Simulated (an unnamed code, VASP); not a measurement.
# HfS2: VASP beside the unnamed code

Wanted: the spread between two codes on one cell, functional and k mesh. The cell is taken from a series of runs on this material, whose earlier steps may have relaxed, scaled, displaced or heated it; both programs get it as it stands.

Main program and level: unnamed code; plane waves, with VASP 6.6.1 beside it; PBE with D3(BJ).

## (1) Starting point

It takes space group P-3m1 (No. 164, trigonal). Conventional cell: a = 3.602 Å, b = 3.602 Å, c = 5.941 Å, α = 90.00°, β = 90.00°, γ = 120.00°. Nearest to S lie 3 Hf at 2.54 Å. Hf has 6 S at 2.54 Å nearest. Farther neighbours and most contacts between anions are not listed.

Coordinates:

```xyz
3
Lattice="3.6021 0.0000 0.0000 -1.8010 3.1195 0.0000 0.0000 0.0000 5.9412" Properties=species:S:1:pos:R:3 pbc="T T T"
S     1.8010    1.0398    4.4781
S     0.0000    2.0797    1.4630
Hf    0.0000    0.0000    0.0000
```

## (2) VASP: zone-centre phonons, PBE with D3(BJ)

Second derivatives magnify differences that forces hide, and they need a tight electronic threshold.

Lines of VASP's logs that name or quote its potential files are left out.

Input file INCAR:

```
SYSTEM = HfS2
PREC = Accurate
ENCUT = 500
EDIFF = 1E-08
NELM = 120
ISMEAR = 0
SIGMA = 0.01
LREAL = .FALSE.
ALGO = Normal
GGA = PE
IVDW = 12
NBANDS = 17
LASPH = .TRUE.
LORBIT = 11
LWAVE = .FALSE.
LCHARG = .FALSE.
ISIF = 2
IBRION = 6
NFREE = 2
POTIM = 0.015
NSW = 1
GGA_COMPAT = .FALSE.
EFERMI = MIDGAP
KPAR = 2
```

Input file POSCAR:

```
HfS2
1.0
    3.6020655026      0.0000000000      0.0000000000
   -1.8010327513      3.1194802314      0.0000000000
    0.0000000000      0.0000000000      5.9411580732
S Hf
2 1
Direct
    0.6666666667      0.3333333333      0.7537497605
    0.3333333333      0.6666666667      0.2462502395
    0.0000000000      0.0000000000      0.0000000000
```

Input file KPOINTS:

```
Automatic mesh
0
Gamma
12 12 8
0 0 0
```

The projector-augmented-wave data sets are S and Hf_pv (PBE family, release 64).

On the command line:

```
$ mpirun -np 2 vasp_std
```

Numbers of over 12 decimals in the logs are rounded to 6 here.

What it wrote:

```text
[banner, memory and clock lines left out]
running    2 mpi-ranks, on    1 nodes
 distrk:  each k-point on    1 cores,    2 groups
 distr:  one band on    1 cores,    1 groups

 POSCAR found type information on POSCAR S Hf
 POSCAR found :  2 types and       3 ions
 LDA part: xc-table for (Slater+PW92), standard interpolation
 POSCAR, INCAR and KPOINTS ok, starting setup
 FFT: planning ... GRIDC
 FFT: planning ... GRID_SOFT
 FFT: planning ... GRID
 WAVECAR not read
 entering main loop
       N       E                     dE             d eps       ncg     rms          rms(c)
DAV:   1     0.914126053977E+02    0.91413E+02   -0.10775E+04  4454   0.112E+03
DAV:   2    -0.192932121297E+02   -0.11071E+03   -0.10745E+03  5794   0.240E+02
DAV:   3    -0.246018834995E+02   -0.53087E+01   -0.52932E+01  6043   0.462E+01
DAV:   4    -0.246642255825E+02   -0.62342E-01   -0.62310E-01  6247   0.584E+00
DAV:   5    -0.246655223373E+02   -0.12968E-02   -0.12965E-02  6253   0.776E-01    0.498E+01
DAV:   6    -0.229882417918E+02    0.16773E+01   -0.46660E+00  5195   0.105E+01    0.371E+01
DAV:   7    -0.229475366631E+02    0.40705E-01   -0.16596E+00  6102   0.749E+00    0.332E+00
DAV:   8    -0.228930839618E+02    0.54453E-01   -0.24632E-01  5459   0.289E+00    0.183E+00
DAV:   9    -0.228895004685E+02    0.35835E-02   -0.28722E-02  5894   0.100E+00    0.675E-01
DAV:  10    -0.228896476980E+02   -0.14723E-03   -0.30947E-03  5590   0.302E-01    0.342E-01
DAV:  11    -0.228897191816E+02   -0.71484E-04   -0.16726E-04  5900   0.880E-02    0.217E-01
DAV:  12    -0.228897095049E+02    0.96768E-05   -0.44519E-05  5592   0.360E-02    0.301E-02
DAV:  13    -0.228897117707E+02   -0.22659E-05   -0.60781E-06  5926   0.146E-02    0.626E-03
DAV:  14    -0.228897120143E+02   -0.24352E-06   -0.57957E-07  5844   0.465E-03    0.392E-03
DAV:  15    -0.228897120663E+02   -0.52008E-07   -0.38004E-08  6102   0.106E-03    0.167E-03
DAV:  16    -0.228897121007E+02   -0.34410E-07   -0.27337E-08  4985   0.921E-04    0.753E-04
DAV:  17    -0.228897120866E+02    0.14060E-07   -0.88189E-10  3640   0.169E-04    0.806E-04
DAV:  18    -0.228897120836E+02    0.30600E-08   -0.30941E-10  2723   0.967E-05
   1 F= -.23880198E+02 E0= -.23880198E+02  d E =0.000000E+00
[... from here on, the cycles between the ionic steps are left out ...]
   2 F= -.23879667E+02 E0= -.23879667E+02  d E =0.000000E+00
   3 F= -.23879667E+02 E0= -.23879667E+02  d E =0.000000E+00
   4 F= -.23880055E+02 E0= -.23880055E+02  d E =0.000000E+00
   5 F= -.23878004E+02 E0= -.23878004E+02  d E =0.000000E+00
   6 F= -.23879780E+02 E0= -.23879780E+02  d E =0.000000E+00
   7 F= -.23879780E+02 E0= -.23879780E+02  d E =0.000000E+00
   8 F= -.23878367E+02 E0= -.23878367E+02  d E =0.000000E+00
 Finite differences progress:
  Degree of freedom:   4/  4
  Displacement:        1/  2
  Total:               7/  8
 bond charge predicted
       N       E                     dE             d eps       ncg     rms          rms(c)
DAV:   1    -0.228752341176E+02    0.12645E-01   -0.25986E+00  4467   0.124E+01    0.961E-01
DAV:   2    -0.228879523071E+02   -0.12718E-01   -0.15024E-01  5405   0.268E+00    0.430E-01
DAV:   3    -0.228879884459E+02   -0.36139E-04   -0.23113E-03  5943   0.398E-01    0.240E-01
DAV:   4    -0.228878894784E+02    0.98967E-04   -0.32458E-04  6212   0.105E-01    0.134E-01
DAV:   5    -0.228878768575E+02    0.12621E-04   -0.11364E-04  5636   0.752E-02    0.702E-02
DAV:   6    -0.228878786032E+02   -0.17457E-05   -0.94632E-06  6123   0.220E-02    0.401E-02
DAV:   7    -0.228878796754E+02   -0.10722E-05   -0.10411E-05  4874   0.165E-02    0.159E-02
DAV:   8    -0.228878792935E+02    0.38190E-06   -0.13992E-06  5015   0.675E-03    0.827E-03
DAV:   9    -0.228878793028E+02   -0.93780E-08   -0.33854E-07  5549   0.304E-03    0.281E-03
DAV:  10    -0.228878793132E+02   -0.10316E-07   -0.11767E-08  4082   0.713E-04    0.208E-03
DAV:  11    -0.228878793115E+02    0.16282E-08   -0.80066E-09  3246   0.581E-04
   9 F= -.23878367E+02 E0= -.23878367E+02  d E =0.000000E+00
 Finite differences progress:
  Degree of freedom:   4/  4
  Displacement:        2/  2
  Total:               8/  8
```

Parts of OUTCAR (step 2):

```text
ion  position               nearest neighbor table
   1  0.667  0.333  0.754-   3 2.54   3 2.54   3 2.54
   2  0.333  0.667  0.246-   3 2.54   3 2.54   3 2.54
   3  0.000  0.000  0.000-   1 2.54   2 2.54   1 2.54   2 2.54   1 2.54   2 2.54

  LATTYP: Found a hexagonal cell.
 ALAT       =     3.6020655026
 C/A-ratio  =     1.6493753567

 Subroutine GETGRP returns: Found 12 space group operations
 (whereof 12 operations were pure point group operations)

The static configuration has the point symmetry D_3d.

 Found    131 irreducible k-points:

   k-points           NKPTS =    131   k-points in BZ     NKDIM =    131   number of bands    NBANDS=     17

   dimension x,y,z NGX =    28 NGY =   28 NGZ =   48
   dimension x,y,z NGXF=    56 NGYF=   56 NGZF=   96

   ENCUT  =  500.0 eV  36.75 Ry    6.06 a.u.   6.57  6.57 10.83*2*pi/ulx,y,z

   NELECT =      22.0000    total number of electrons

 k-points in reciprocal lattice and weights: Automatic mesh
   0.00000000  0.00000000  0.00000000       0.001
   0.08333333 -0.00000000  0.00000000       0.005
   0.16666667  0.00000000  0.00000000       0.005
   0.25000000  0.00000000  0.00000000       0.005
   0.33333333 -0.00000000  0.00000000       0.005
   0.41666667 -0.00000000  0.00000000       0.005
   0.50000000  0.00000000  0.00000000       0.003
   0.08333333  0.08333333  0.00000000       0.005
   0.16666667  0.08333333  0.00000000       0.010
[...]
0.33333333  0.25000000  0.50000000       0.010
   0.33333333  0.33333333  0.50000000       0.002

 Edisp (eV)   -0.99049

 average (electrostatic) potential at core
       1 -87.2273       2 -87.1567       3 -39.1917

 E-fermi :   3.7920

 k-point     1 :       0.0000    0.0000    0.0000
  band No.  band energies     occupation
    ...
      7       0.6136      2.00000
      8       0.6136      2.00000
      9       3.2595      2.00000
     10       3.2723      2.00000
     11       3.2723      2.00000
     12       5.3210      0.00000
     13       5.3210      0.00000
     14       5.8305      0.00000
     15       8.6900      0.00000
     16       8.6900      0.00000
    ...

 k-point     2 :       0.0833   -0.0000    0.0000
  band No.  band energies     occupation
    ...
      7       0.4994      2.00000
      8       0.6558      2.00000
      9       2.7332      2.00000
     10       3.0627      2.00000
     11       3.2840      2.00000
     12       5.3397      0.00000
     13       5.5699      0.00000
     14       5.9600      0.00000
     15       8.3902      0.00000
     16       8.6791      0.00000
    ...

 k-point     3 :       0.1667    0.0000    0.0000
  band No.  band energies     occupation
    ...
      7       0.2677      2.00000
      8       0.7610      2.00000
      9       1.6661      2.00000
     10       2.6590      2.00000
     11       3.1875      2.00000
     12       5.1615      0.00000
     13       6.0709      0.00000
     14       6.3074      0.00000
     15       8.3837      0.00000
     16       8.7317      0.00000
    ...

 Edisp (eV)   -0.99049

  Total      -0.25267    -0.25267    -0.63389     0.00000     0.00000     0.00000
  in kB      -6.06402    -6.06402   -15.21326     0.00000     0.00000     0.00000
  external pressure =       -9.11 kB  Pullay stress =        0.00 kB

  energy-cutoff  :      500.00
  volume of cell :       66.76
      direct lattice vectors                 reciprocal lattice vectors
     3.602065503  0.000000000  0.000000000     0.277618494  0.160283112  0.000000000
    -1.801032751  3.119480231  0.000000000     0.000000000  0.320566224  0.000000000
     0.000000000  0.000000000  5.941158073     0.000000000  0.000000000  0.168317353

 POSITION                                       TOTAL-FORCE (eV/Angst)
 -----------------------------------------------------------------------------------
      1.80103      1.03983      4.47815        -0.000000      0.000000     -0.054620
     -0.00000      2.07965      1.46301         0.000000      0.000000     -0.189456
      0.00000      0.00000     -0.01500        -0.000000     -0.000000      0.244076
 -----------------------------------------------------------------------------------
    total drift:                                0.000000      0.000000      0.000023

  FREE ENERGIE OF THE ION-ELECTRON SYSTEM (eV)
  ---------------------------------------------------
  free  energy   TOTEN  =       -23.8783670372 eV

  energy  without entropy=      -23.8783670372  energy(sigma->0) =      -23.87836704

 Eigenvectors and eigenvalues of the dynamical matrix
 ----------------------------------------------------

   1 f  =    9.816626 THz    61.679682 2PiTHz  327.447405 cm-1    40.598286 meV
             X         Y         Z           dx          dy          dz
      1.801033  1.039827  4.478146     0.000000   -0.000000    0.707107
     -0.000000  2.079653  1.463012     0.000000   -0.000000   -0.707107
      0.000000  0.000000  0.000000     0.000000    0.000000    0.000000

   2 f  =    9.178928 THz    57.672903 2PiTHz  306.176070 cm-1    37.960978 meV
             X         Y         Z           dx          dy          dz
      1.801033  1.039827  4.478146     0.000000   -0.000000   -0.606449
     -0.000000  2.079653  1.463012     0.000000   -0.000000   -0.606449
      0.000000  0.000000  0.000000    -0.000000    0.000000    0.514236

   3 f  =    7.603543 THz    47.774468 2PiTHz  253.626887 cm-1    31.445712 meV
             X         Y         Z           dx          dy          dz
      1.801033  1.039827  4.478146    -0.000000    0.707107    0.000000
     -0.000000  2.079653  1.463012    -0.000000   -0.707107   -0.000000
      0.000000  0.000000  0.000000    -0.000000    0.000000    0.000000

   4 f  =    7.603543 THz    47.774468 2PiTHz  253.626887 cm-1    31.445712 meV
             X         Y         Z           dx          dy          dz
      1.801033  1.039827  4.478146     0.707107    0.000000    0.000000
     -0.000000  2.079653  1.463012    -0.707107   -0.000000   -0.000000
      0.000000  0.000000  0.000000    -0.000000   -0.000000    0.000000

   5 f  =    4.383283 THz    27.540982 2PiTHz  146.210597 cm-1    18.127795 meV
             X         Y         Z           dx          dy          dz
      1.801033  1.039827  4.478146     0.000000   -0.606248   -0.000000
     -0.000000  2.079653  1.463012     0.000000   -0.606248   -0.000000
      0.000000  0.000000  0.000000     0.000000    0.514710   -0.000000

   6 f  =    4.383283 THz    27.540982 2PiTHz  146.210597 cm-1    18.127795 meV
             X         Y         Z           dx          dy          dz
      1.801033  1.039827  4.478146     0.606248    0.000000   -0.000000
     -0.000000  2.079653  1.463012     0.606248    0.000000    0.000000
      0.000000  0.000000  0.000000    -0.514710   -0.000000    0.000000

   7 f/i=    0.001139 THz     0.007158 2PiTHz    0.038002 cm-1     0.004712 meV
             X         Y         Z           dx          dy          dz
      1.801033  1.039827  4.478146    -0.000000   -0.000000    0.363620
     -0.000000  2.079653  1.463012    -0.000000   -0.000000    0.363620
      0.000000  0.000000  0.000000    -0.000000   -0.000000    0.857649

   8 f/i=    0.002969 THz     0.018658 2PiTHz    0.099050 cm-1     0.012281 meV
             X         Y         Z           dx          dy          dz
      1.801033  1.039827  4.478146    -0.363950   -0.001930   -0.000000
     -0.000000  2.079653  1.463012    -0.363950   -0.001930   -0.000000
      0.000000  0.000000  0.000000    -0.857352   -0.004546   -0.000000

   9 f/i=    0.002969 THz     0.018658 2PiTHz    0.099050 cm-1     0.012281 meV
             X         Y         Z           dx          dy          dz
      1.801033  1.039827  4.478146    -0.001930    0.363950    0.000000
     -0.000000  2.079653  1.463012    -0.001930    0.363950    0.000000
      0.000000  0.000000  0.000000    -0.004546    0.857352    0.000000

 ELASTIC MODULI CONTR FROM IONIC RELAXATION (kBar)
 Direction    XX          YY          ZZ          XY          YZ          ZX
 --------------------------------------------------------------------------------
 XX        -448.4586   -295.3369   -636.4896      0.0000    236.1226     -0.0000
 YY        -295.3369   -448.4586   -636.4896      0.0000   -236.1226     -0.0000
 ZZ        -636.4896   -636.4896  -1089.3290      0.0000      0.0000     -0.0000
 XY           0.0000      0.0000      0.0000    -76.5609     -0.0000    236.1224
 YZ         236.1226   -236.1226      0.0000     -0.0000   -728.2294      0.0000
 ZX          -0.0000     -0.0000     -0.0000    236.1224      0.0000   -728.2284
 --------------------------------------------------------------------------------

 total charge
# of ion       s       p       d       tot
------------------------------------------
    1        1.343   2.428   0.000   3.771
    2        1.343   2.428   0.000   3.771
    3        0.311   6.531   1.445   8.288
--------------------------------------------------
tot          2.998  11.387   1.445  15.829

[... 3 further parts left out ...]
```

The last energy, forces, stress and levels in OUTCAR belong to the last displaced cell, not to the cell of POSCAR. Harder data sets than Hf_pv exist (the GW ones), and pressures, volumes and forces can shift noticeably with them.

Levels, forces or a CONTCAR printed for this step are those of its last displaced cell, not of the structure at rest.

(Part 1 of 2 ends here.)

[Lines on the potential files, build, host, timing and source positions are cut from VASP's logs without a mark.]

[Logs are printed without paths, hosts, clocks, repeated set-up lines and the standing remarks that a program may print on its own settings, such as how far it seeks lower states.]

[Hosts, paths, dates, database ids (printed as entryN), source tags and the programs' standing remarks are cut or masked in the printed files.]

[VASP runs that did not converge can be left out without a line of their own.]
